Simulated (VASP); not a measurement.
# MnSe: what a Hubbard U does to the moments, part 2 of 2

How do the moments of MnSe change with U? The starting structure is a measured crystal structure from the Crystallography Open Database. The reference starts from antiferromagnetic moments, in one pattern that fits into this cell.

VASP 6.6.1.

Results so far: PBEsol 4.18 μB on Mn; PBEsol+U (Mn d 2 eV) 4.37 μB on Mn.

The database entry behind the starting cell differs from later determinations by our own check (about 0.4 % short), so it need not match the best structure at ambient conditions.

## (4) Run with PBEsol+U (Mn d 4 eV) (continued)

Level of this step: PBEsol, DFT+U (Mn d 4 eV), spin-polarised from an antiferromagnetic start; plane waves and PAW (Se, Mn_pv) (VASP).

From OUTCAR (step 4):

```text
  Total       -0.3176803     -0.3176803     -0.3176803     -0.0476539      0.0476539      0.0476539
  in kB       -6.3231608     -6.3231608     -6.3231608     -0.9485105      0.9485105      0.9485105
  external PRESSURE =      -6.3231608 kB  Pullay stress =       0.0000000 kB

 POSITION                                       TOTAL-FORCE (eV/Angst)
 -----------------------------------------------------------------------------------
      2.72000      2.72000      2.72000         0.000000      0.000000     -0.000000
      5.44000      5.44000      2.72000        -0.000000     -0.000000      0.000000
      0.00000      0.00000      0.00000        -0.000000     -0.000000     -0.000000
      2.72000      2.72000      0.00000         0.000000      0.000000      0.000000
 -----------------------------------------------------------------------------------
    total drift:                               -0.000000      0.000000      0.000000

  FREE ENERGIE OF THE ION-ELECTRON SYSTEM (eV)
  ---------------------------------------------------
  free  energy   TOTEN  =       -25.7222375226 eV

  energy  without entropy=      -25.7222375226  energy(sigma->0) =      -25.72223752

 magnetization (x)
# of ion       s       p       d       tot
------------------------------------------
    1        0.000   0.000   0.000   0.000
    2        0.000   0.000   0.000   0.000
    3        0.027   0.022   4.454   4.503
    4       -0.027  -0.022  -4.454  -4.503
--------------------------------------------------
tot          0.000   0.000   0.000   0.000

[... 2 parts as in an earlier step ...]

[... 1 further part left out ...]
[key lines of the parts left out:]
E-fermi :   5.3088
```

PBEsol+U (Mn d 4 eV): the moments inside the Mn spheres have a mean size of 4.50 μB, and the cell carries 0.00 μB, with a gap of 1.44 eV on the mesh.

## (5) Run with PBEsol+U (Mn d 6 eV)

Against step 2 the input has LDAU = .TRUE., LDAUTYPE = 2, LDAUL = -1 2, LDAUU = 0 6, LDAUJ = 0 0 and LDAUPRINT = 1.

Contents of INCAR:

```
SYSTEM = MnSe
PREC = Accurate
ENCUT = 400
EDIFF = 1E-07
NELM = 200
ISMEAR = 0
SIGMA = 0.05
LREAL = .FALSE.
ALGO = Normal
GGA = PS
NBANDS = 27
ISPIN = 2
MAGMOM = 0 0 4.8 -4.8
LDAU = .TRUE.
LDAUTYPE = 2
LDAUL = -1 2
LDAUU = 0 6
LDAUJ = 0 0
LDAUPRINT = 1
LASPH = .TRUE.
LMAXMIX = 4
LORBIT = 11
LWAVE = .FALSE.
LCHARG = .FALSE.
KPAR = 8
```

Contents of POSCAR:

```
MnSe
1.0
    0.0000000000      2.7200000000      2.7200000000
    2.7200000000      0.0000000000      2.7200000000
    5.4400000000      5.4400000000      0.0000000000
Se Mn
2 2
Direct
    0.5000000000      0.5000000000      0.2500000000
    0.5000000000      0.5000000000      0.7500000000
    0.0000000000      0.0000000000      0.0000000000
    0.0000000000      0.0000000000      0.5000000000
```

Contents of KPOINTS:

```
Automatic mesh
0
Gamma
12 12 12
0 0 0
```

PAW data sets: Se and Mn_pv (PBE family, release 64).

The run is started by

```bash
$ mpirun -np 8 vasp_std
```

The program printed:

```text
[... set-up lines as in an earlier step ...]
 entering main loop
       N       E                     dE             d eps       ncg     rms          rms(c)
DAV:   1     0.325066381947E+03    0.32507E+03   -0.18406E+04 23196   0.122E+03
DAV:   2     0.107820707853E+01   -0.32399E+03   -0.31373E+03 20811   0.363E+02
DAV:   3    -0.220721288073E+02   -0.23150E+02   -0.22798E+02 24153   0.100E+02
DAV:   4    -0.226327118636E+02   -0.56058E+00   -0.55934E+00 23746   0.156E+01
[...]
DAV:  15    -0.248075129217E+02    0.35902E-06   -0.10129E-06 24602   0.722E-03    0.208E-03
DAV:  16    -0.248075133070E+02   -0.38529E-06   -0.15036E-07 17368   0.430E-03    0.123E-03
DAV:  17    -0.248075133237E+02   -0.16766E-07   -0.44766E-08 11217   0.125E-03
   1 F= -.24807513E+02 E0= -.24807513E+02  d E =-.297792E-14  mag=    -0.0000
```

Run time: 3.1 min. Hardware: 8 MPI ranks of AMD EPYC 7R43, shared host; peak memory 4.1 GiB; 25 min of CPU time.

From OUTCAR (step 5):

```text
  Total        0.5412568      0.5412568      0.5412568     -0.0473874      0.0473874      0.0473874
  in kB       10.7732619     10.7732619     10.7732619     -0.9432066      0.9432066      0.9432066
  external PRESSURE =      10.7732619 kB  Pullay stress =       0.0000000 kB

 POSITION                                       TOTAL-FORCE (eV/Angst)
 -----------------------------------------------------------------------------------
      2.72000      2.72000      2.72000        -0.000000     -0.000000     -0.000000
      5.44000      5.44000      2.72000        -0.000000      0.000000      0.000000
      0.00000      0.00000      0.00000         0.000000      0.000000     -0.000000
      2.72000      2.72000      0.00000         0.000000      0.000000      0.000000
 -----------------------------------------------------------------------------------
    total drift:                               -0.000000      0.000000      0.000000

  FREE ENERGIE OF THE ION-ELECTRON SYSTEM (eV)
  ---------------------------------------------------
  free  energy   TOTEN  =       -24.8075133237 eV

  energy  without entropy=      -24.8075133237  energy(sigma->0) =      -24.80751332

 magnetization (x)
# of ion       s       p       d       tot
------------------------------------------
    1        0.000   0.000   0.000   0.000
    2        0.000   0.000   0.000   0.000
    3        0.029   0.025   4.546   4.600
    4       -0.029  -0.025  -4.546  -4.600
--------------------------------------------------
tot          0.000   0.000   0.000   0.000

[... 2 parts as in an earlier step ...]

[... 1 further part left out ...]
[key lines of the parts left out:]
E-fermi :   5.1055
```

PBEsol+U (Mn d 6 eV): the moments inside the Mn spheres have a mean size of 4.60 μB, and the cell carries 0.00 μB, with a gap of 1.54 eV on the mesh.

## (6) Comparison

```
                 run  mean size of the moment on Mn (μB)  cell (μB)  gap on the mesh (eV)  core minutes
              PBEsol                                4.18        0.0                  0.57          27.9
PBEsol+U (Mn d 2 eV)                                4.37        0.0                  1.23          23.3
PBEsol+U (Mn d 4 eV)                                 4.5        0.0                  1.44          26.0
PBEsol+U (Mn d 6 eV)                                 4.6        0.0                  1.54          25.1
```

Core minutes are wall time times ranks of the run shown, on a shared host.

## (7) Results

```
mean size of the moment on Mn, PBEsol               : 4.18 μB
mean size of the moment on Mn, PBEsol+U (Mn d 2 eV) : 4.37 μB
mean size of the moment on Mn, PBEsol+U (Mn d 4 eV) : 4.50 μB
mean size of the moment on Mn, PBEsol+U (Mn d 6 eV) : 4.60 μB
```

In words: In order of rising U the Mn moment is 4.18, 4.37, 4.50, 4.60 μB and the gap on the mesh 0.571 eV, 1.226 eV, 1.442 eV, 1.538 eV. DFT+U can end in one of several states, and no search among them was made. Orbital moments aren't included. Experiment finds antiferromagnetic order in this phase at low temperature (arxiv:1410.6562), which need not be an order tried here. Moments are counted inside the PAW spheres, so the part between the atoms is missing from them. The magnetic order was set by hand and not searched for; longer or canted orders weren't tried. Further runs on this material are not shown.

[Lines on the potential files, build, host, timing and source positions are cut from VASP's logs without a mark.]

[Logs are printed without paths, hosts, clocks, repeated set-up lines and the standing remarks that a program may print on its own settings, such as how far it seeks lower states.]

[Hosts, paths, dates, database ids (printed as entryN), source tags and the programs' standing remarks are cut or masked in the printed files.]
